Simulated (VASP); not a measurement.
# LiCd3 (Fm-3m) in VASP: single point with r2SCAN

Aim: the single point of LiCd3 with r2SCAN.

Everything below comes from runs of VASP 6.6.1. Logs are shortened: lines on timing, memory, paths and dates and some standing lists are left out, and cuts for length are marked.

**1. The cell of the first run**

The structure is cubic, space group Fm-3m (No. 225). The conventional cell has a = 6.793 Å, b = 6.793 Å, c = 6.793 Å, α = 90.00°, β = 90.00°, γ = 90.00°. Li (site symmetry m-3m) has 14 Cd at 2.94 to 3.40 Å within 3.9 Å. Cd (site symmetry -43m) has 4 Li at 2.94 Å and 10 Cd at 2.94 to 3.40 Å within 3.9 Å. Within 3.9 Å of Cd (site symmetry m-3m) lie 8 Cd at 2.94 Å and 6 Li at 3.40 Å.

**2. Single point, r2SCAN**

POSCAR

```
LiCd3
1.0
    0.0000000000      3.3967100000      3.3967100000
    3.3967100000      0.0000000000      3.3967100000
    3.3967100000      3.3967100000      0.0000000000
Li Cd
1 3
Direct
    0.0000000000      0.0000000000      0.0000000000
    0.2500000000      0.2500000000      0.2500000000
    0.7500000000      0.7500000000      0.7500000000
    0.5000000000      0.5000000000      0.5000000000
```

INCAR.step1

```
SYSTEM = LiCd3
PREC = Accurate
ENCUT = 520
ISMEAR = -1
SIGMA = 0.02
LREAL = .False.
LASPH = .True.
NELM = 100
NBANDS = 28
GGA = PE
ALGO = Normal
EDIFF = 1E-4
LWAVE = .True.
LCHARG = .False.
```

INCAR.step2

```
SYSTEM = LiCd3
PREC = Accurate
ENCUT = 520
EDIFF = 1E-6
ISMEAR = -1
SIGMA = 0.02
LREAL = .False.
LASPH = .True.
NELM = 100
ALGO = Normal
ISIF = 2
LWAVE = .False.
LCHARG = .False.
METAGGA = R2SCAN
LMIXTAU = .True.
NBANDS = 28
ISTART = 1
```

KPOINTS

```
Automatic mesh
0
Gamma
  11 11 11
  0 0 0
```

Potentials or basis: VASP PAW PBE potentials, release 64 (Li_sv, Cd).

Run with:

```console
$ cat potpaw_PBE.64/Li_sv/POTCAR potpaw_PBE.64/Cd/POTCAR > POTCAR
$ cp INCAR.step1 INCAR
$ mpirun -np 1 vasp_std > vasp.out
$ cp INCAR.step2 INCAR
$ mpirun -np 1 vasp_std > vasp.out
```

OUTCAR:

```text
SYSTEM = LiCd3
   PREC = Accurate
   ENCUT = 520
   EDIFF = 1E-6
   ISMEAR = -1
   LREAL = .False.
   LASPH = .True.
   NELM = 100
   ISIF = 2
   METAGGA = R2SCAN
   ISTART = 1

 ion  position               nearest neighbor table
   1  0.000  0.000  0.000-   3 2.94   3 2.94   3 2.94   2 2.94   3 2.94   2 2.94   2 2.94   2 2.94

   2  0.250  0.250  0.250-   1 2.94   1 2.94   1 2.94   1 2.94   4 2.94   4 2.94   4 2.94   4 2.94
                             3 3.40   3 3.40   3 3.40   3 3.40   3 3.40   3 3.40
   3  0.750  0.750  0.750-   4 2.94   4 2.94   4 2.94   1 2.94   4 2.94   1 2.94   1 2.94   1 2.94
                             2 3.40   2 3.40   2 3.40   2 3.40   2 3.40   2 3.40
   4  0.500  0.500  0.500-   2 2.94   2 2.94   2 2.94   2 2.94   3 2.94   3 2.94   3 2.94   3 2.94

  LATTYP: Found a face centered cubic cell.
 ALAT       =     6.7934200000

  Lattice vectors:

 A1 = (   0.0000000000,   3.3967100000,   3.3967100000)
 A2 = (   3.3967100000,   0.0000000000,   3.3967100000)
 A3 = (   3.3967100000,   3.3967100000,   0.0000000000)

Analysis of symmetry for initial positions (statically):
=====================================================================
 Subroutine PRICEL returns:
 Original cell was already a primitive cell.

 Routine SETGRP: Setting up the symmetry group for a
 face centered cubic supercell.

 Subroutine GETGRP returns: Found 48 space group operations
 (whereof 48 operations were pure point group operations)
 out of a pool of 48 trial point group operations.

The static configuration has the point symmetry O_h .

Analysis of symmetry for dynamics (positions and initial velocities):
=====================================================================
 Subroutine PRICEL returns:
 Original cell was already a primitive cell.

 Routine SETGRP: Setting up the symmetry group for a
 face centered cubic supercell.

 Subroutine GETGRP returns: Found 48 space group operations
 (whereof 48 operations were pure point group operations)
 out of a pool of 48 trial point group operations.

The dynamic configuration has the point symmetry O_h .

 Subroutine INISYM returns: Found 48 space group operations
 (whereof 48 operations are pure point group operations),
 and found     1 'primitive' translations

----------------------------------------------------------------------------------------

                                     Primitive cell

  volume of cell :      78.3800

  direct lattice vectors                    reciprocal lattice vectors
     0.000000000  3.396710000  3.396710000    -0.147201262  0.147201262  0.147201262
     3.396710000  0.000000000  3.396710000     0.147201262 -0.147201262  0.147201262
     3.396710000  3.396710000  0.000000000     0.147201262  0.147201262 -0.147201262

  length of vectors
     4.803673349  4.803673349  4.803673349     0.254960065  0.254960065  0.254960065

  position of ions in fractional coordinates (direct lattice)
     0.000000000  0.000000000  0.000000000
     0.250000000  0.250000000  0.250000000
     0.750000000  0.750000000  0.750000000
     0.500000000  0.500000000  0.500000000

  ion indices of the primitive-cell ions
   primitive index   ion index
                 1           1
                 2           2
                 3           3
                 4           4

----------------------------------------------------------------------------------------

 KPOINTS: Automatic mesh

Automatic generation of k-mesh.
 Grid dimensions read from file:
 generate k-points for:   11   11   11

 Generating k-lattice:

  Cartesian coordinates                     Fractional coordinates (reciprocal lattice)
    -0.013381933  0.013381933  0.013381933     0.090909091  0.000000000  0.000000000
     0.013381933 -0.013381933  0.013381933     0.000000000  0.090909091  0.000000000
     0.013381933  0.013381933 -0.013381933     0.000000000  0.000000000  0.090909091

  Length of vectors
     0.023178188  0.023178188  0.023178188

  Shift w.r.t. Gamma in fractional coordinates (k-lattice)
     0.000000000  0.000000000  0.000000000

 Subroutine IBZKPT returns following result:
 ===========================================

 Found     56 irreducible k-points:

 Following reciprocal coordinates:
            Coordinates               Weight
  0.000000  0.000000  0.000000      1.000000
  0.090909  0.000000  0.000000      8.000000
  0.181818  0.000000  0.000000      8.000000
  0.272727  0.000000  0.000000      8.000000
  0.363636  0.000000  0.000000      8.000000
  0.454545  0.000000  0.000000      8.000000
[... 16 lines left out ...]
 -0.272727  0.181818  0.000000     24.000000
 -0.181818  0.181818  0.000000     12.000000
 [... further k-points ...]
   k-points           NKPTS =     56   k-points in BZ     NKDIM =     56   number of bands    NBANDS=     28
   number of dos      NEDOS =    301   number of ions     NIONS =      4
   total plane-waves  NPLWV =  46656
   dimension x,y,z NGX =    36 NGY =   36 NGZ =   36
   dimension x,y,z NGXF=    72 NGYF=   72 NGZF=   72
   ions per type =               1   3
   NGX,Y,Z   is equivalent  to a cutoff of  12.46, 12.46, 12.46 a.u.
   NGXF,Y,Z  is equivalent  to a cutoff of  24.92, 24.92, 24.92 a.u.
 SYSTEM =  LiCd3
   PREC   = accura    normal or accurate (medium, high low for compatibility)
   ISTART =      1    job   : 0-new  1-cont  2-samecut
   ICHARG =      0    charge: 1-file 2-atom 10-const
   ISPIN  =      1    spin polarized calculation?
   LNONCOLLINEAR =      F non collinear calculations
   LSORBIT =      F    spin-orbit coupling
   LASPH  =      T    aspherical Exc in radial PAW
   ENCUT  =  520.0 eV  38.22 Ry    6.18 a.u.   8.93  8.93  8.93*2*pi/ulx,y,z
   NELM   =    100;   NELMIN=  2; NELMDL=  0     # of ELM steps
   EDIFF  = 0.1E-05   stopping-criterion for ELM
   LREAL  =      F    real-space projection
   EDIFFG = 0.1E-04   stopping-criterion for IOM
   NSW    =      0    number of steps for IOM
   IBRION =     -1    ionic relax: 0-MD 1-quasi-New 2-CG
   NFREE  =      0    steps in history (QN), initial steepest desc. (CG)
   ISIF   =      2    stress and relaxation
   ISYM   =      2    0-nonsym 1-usesym 2-fastsym
   POTIM  = 0.5000    time-step for ionic-motion
   TEBEG  =    0.0;   TEEND  =   0.0 temperature during run
   PSTRESS=    0.0 pullay stress
   NELECT =      39.0000    total number of electrons
   NUPDOWN=      -1.0000    fix difference up-down
   EMIN   =  10.00;   EMAX   =-10.00  energy-range for DOS
   EFERMI =   0.00;   METHOD = LEGACY
   ISMEAR =    -1;   SIGMA  =   0.02  broadening in eV -4-tet -1-fermi 0-gaus
   EFERMI_NEDOS =   21; number of points for ismear=-14 and -15
   IALGO  =     38    algorithm
   IMIX   =      4    mixing-type and parameters
     AMIX     =   0.40;   BMIX     =  1.00
     AMIX_MAG =   1.60;   BMIX_MAG =  1.00
  volume/ion in A,a.u.               =      19.60       132.23
  Fermi-wavevector in a.u.,A,eV,Ry     =   1.297263  2.451471 22.897112  1.682890
  Thomas-Fermi vector in A             =   2.428666
   LORBIT       =      0    0 simple, 1 ext, 2 COOP (PROOUT), +10 PAW based schemes
   METAGGA = R2SCAN    functional components
   LHFCALC =     F    Hartree Fock is set to
   AEXX    =    0.0000 exact exchange contribution
   IVDW    =     0    specifies the selected vdW correction
   LEPSILON=     F    determine dielectric tensor
   LRPA    =     F    only Hartree local field effects (RPA)
 non-spin polarized calculation
  energy-cutoff  :      520.00
  volume of cell :       78.38
 maximum number of plane-waves:      2140
   NGX = 17   NGY = 17   NGZ = 17

 number of electron      38.9999981 magnetization

 Free energy of the ion-electron system (eV)
  ---------------------------------------------------
  ext. energy  EPLUGINS =         0.00000000
  ---------------------------------------------------
  free energy    TOTEN  =       -63.41171735 eV

  energy without entropy =      -63.41088748  energy(sigma->0) =      -63.41130242

 E-fermi :   2.7808     XC(G=0): -11.3027

 val. band max:        2.7564605360   @ k =   0.4545   0.3636   0.0000
 cond. band min:       2.8376013733   @ k =  -0.1818   0.0909   0.0000
 fundamental gap:      0.0811408373
 Fermi energy:         2.7807769519

 k-point     1 :       0.0000    0.0000    0.0000
  band No.  band energies     occupation
      1     -45.8531      2.00000
      2      -7.3337      2.00000
      3      -7.3337      2.00000
      4      -7.0090      2.00000
      5      -7.0090      2.00000
      6      -7.0090      2.00000
[... 20 lines left out ...]
     27       7.4062      0.00000
     28       7.4063      0.00000

 k-point     2 :       0.0909    0.0000    0.0000
  band No.  band energies     occupation
      1     -45.8532      2.00000
      2      -7.3154      2.00000
      3      -7.3154      2.00000
      4      -7.0833      2.00000
      5      -7.0454      2.00000
      6      -7.0454      2.00000
[... 20 lines left out ...]
     27       7.4806      0.00000
     28       8.2565      0.00000

 k-point     3 :       0.1818    0.0000    0.0000
  band No.  band energies     occupation
      1     -45.8532      2.00000
      2      -7.2622      2.00000
      3      -7.2622      2.00000
      4      -7.1460      2.00000
      5      -7.0969      2.00000
      6      -7.0969      2.00000
[... 20 lines left out ...]
     27       8.3713      0.00000
     28      10.1030      0.00000

 k-point     4 :       0.2727    0.0000    0.0000
  band No.  band energies     occupation
      1     -45.8532      2.00000
      2      -7.1829      2.00000
      3      -7.1829      2.00000
      4      -7.1660      2.00000
      5      -7.1380      2.00000
      6      -7.1380      2.00000
[... 20 lines left out ...]
     27       9.3163      0.00000
     28      12.2669      0.00000

 k-point     5 :       0.3636    0.0000    0.0000
  band No.  band energies     occupation
      1     -45.8532      2.00000
      2      -7.1786      2.00000
      3      -7.1786      2.00000
      4      -7.1502      2.00000
      5      -7.0763      2.00000
      6      -7.0762      2.00000
[... 20 lines left out ...]
     27      10.3581      0.00000
     28      14.2923      0.00000

 k-point     6 :       0.4545    0.0000    0.0000
  band No.  band energies     occupation
      1     -45.8531      2.00000
      2      -7.1952      2.00000
      3      -7.1952      2.00000
      4      -7.1232      2.00000
      5      -6.9959      2.00000
      6      -6.9959      2.00000
[... 463 lines left out ...]
      5      -7.0351      2.00000
      6      -6.9490      2.00000
[... 20 lines left out ...]
     27      11.5185      0.00000
     28      13.5595      0.00000

 k-point    22 :      -0.3636    0.1818    0.0000
  band No.  band energies     occupation
      1     -45.8532      2.00000
      2      -7.2367      2.00000
      3      -7.1871      2.00000
      4      -7.1286      2.00000
      5      -7.0436      2.00000
      6      -6.9760      2.00000
[... 20 lines left out ...]
     27      11.1049      0.00000
     28      14.0023      0.00000

 k-point    23 :      -0.2727    0.1818    0.0000
  band No.  band energies     occupation
      1     -45.8532      2.00000
      2      -7.2400      2.00000
      3      -7.1526      2.00000
      4      -7.1247      2.00000
      5      -7.1097      2.00000
      6      -7.0601      2.00000
[... 20 lines left out ...]
     27      12.1260      0.00000
     28      12.7753      0.00000

 k-point    24 :      -0.1818    0.1818    0.0000
  band No.  band energies     occupation
      1     -45.8532      2.00000
      2      -7.2230      2.00000
      3      -7.1791      2.00000
      4      -7.1494      2.00000
      5      -7.1265      2.00000
      6      -7.1096      2.00000
[... 20 lines left out ...]
     27      11.5969      0.00000
     28      11.7142      0.00000

 [... further k-points ...]

------------------------ aborting loop because EDIFF is reached ----------------------------------------

  FORCE on cell =-STRESS in cart. coord.  units (eV):
  Direction    XX          YY          ZZ          XY          YZ          ZX
  --------------------------------------------------------------------------------------
  -------------------------------------------------------------------------------------
  Total        0.0665569      0.0665569      0.0665569      0.0000000      0.0000000      0.0000000
  in kB        1.3604998      1.3604998      1.3604998      0.0000000      0.0000000      0.0000000
  external PRESSURE =       1.3604998 kB  Pullay stress =       0.0000000 kB

 VOLUME and BASIS-vectors are now :
 -----------------------------------------------------------------------------
  energy-cutoff  :      520.00
  volume of cell :       78.38
      direct lattice vectors                 reciprocal lattice vectors
     0.000000000  3.396710000  3.396710000    -0.147201262  0.147201262  0.147201262
     3.396710000  0.000000000  3.396710000     0.147201262 -0.147201262  0.147201262
     3.396710000  3.396710000  0.000000000     0.147201262  0.147201262 -0.147201262

 POSITION                                       TOTAL-FORCE (eV/Angst)
 -----------------------------------------------------------------------------------
      0.00000      0.00000      0.00000        -0.000000     -0.000000      0.000000
      1.69836      1.69836      1.69836         0.000000      0.000000     -0.000000
      5.09506      5.09506      5.09506         0.000000      0.000000      0.000000
      3.39671      3.39671      3.39671        -0.000000     -0.000000      0.000000
 -----------------------------------------------------------------------------------
    total drift:                                0.000000      0.000000      0.000000

  FREE ENERGIE OF THE ION-ELECTRON SYSTEM (eV)
  ---------------------------------------------------
  free  energy   TOTEN  =       -63.4117173456 eV

  energy  without entropy=      -63.4108874845  energy(sigma->0) =      -63.41130242
```

Run time: 13 min. Hardware: 1 thread of Oxide Virtual Turin-like, shared host; peak memory 0.25 GiB.

Results:

* Free energy: -63.4117 eV
* Band gap on the k mesh: zero (an odd number of electrons rules out a gap without spin polarisation)

Levels at points of the mesh, in eV from the Fermi level:
```
           k point  band 16  band 17  band 18  band 19  band 20  band 21  band 22  band 23  band 24  band 25
(0.00, 0.00, 0.00)    -8.86    -8.78     2.37     2.37     2.37     2.37     3.26     3.26     3.26     4.50
```

Caveat: the cutoff is under 1.25 times the usual one of these potentials, so pressure, stress and relaxed cells hold a basis-set (Pulay) error; the PAW data sets were made with another functional, which shifts forces and pressure a little.

The gap in the log of VASP goes by the Fermi energy; the results here count the filled bands.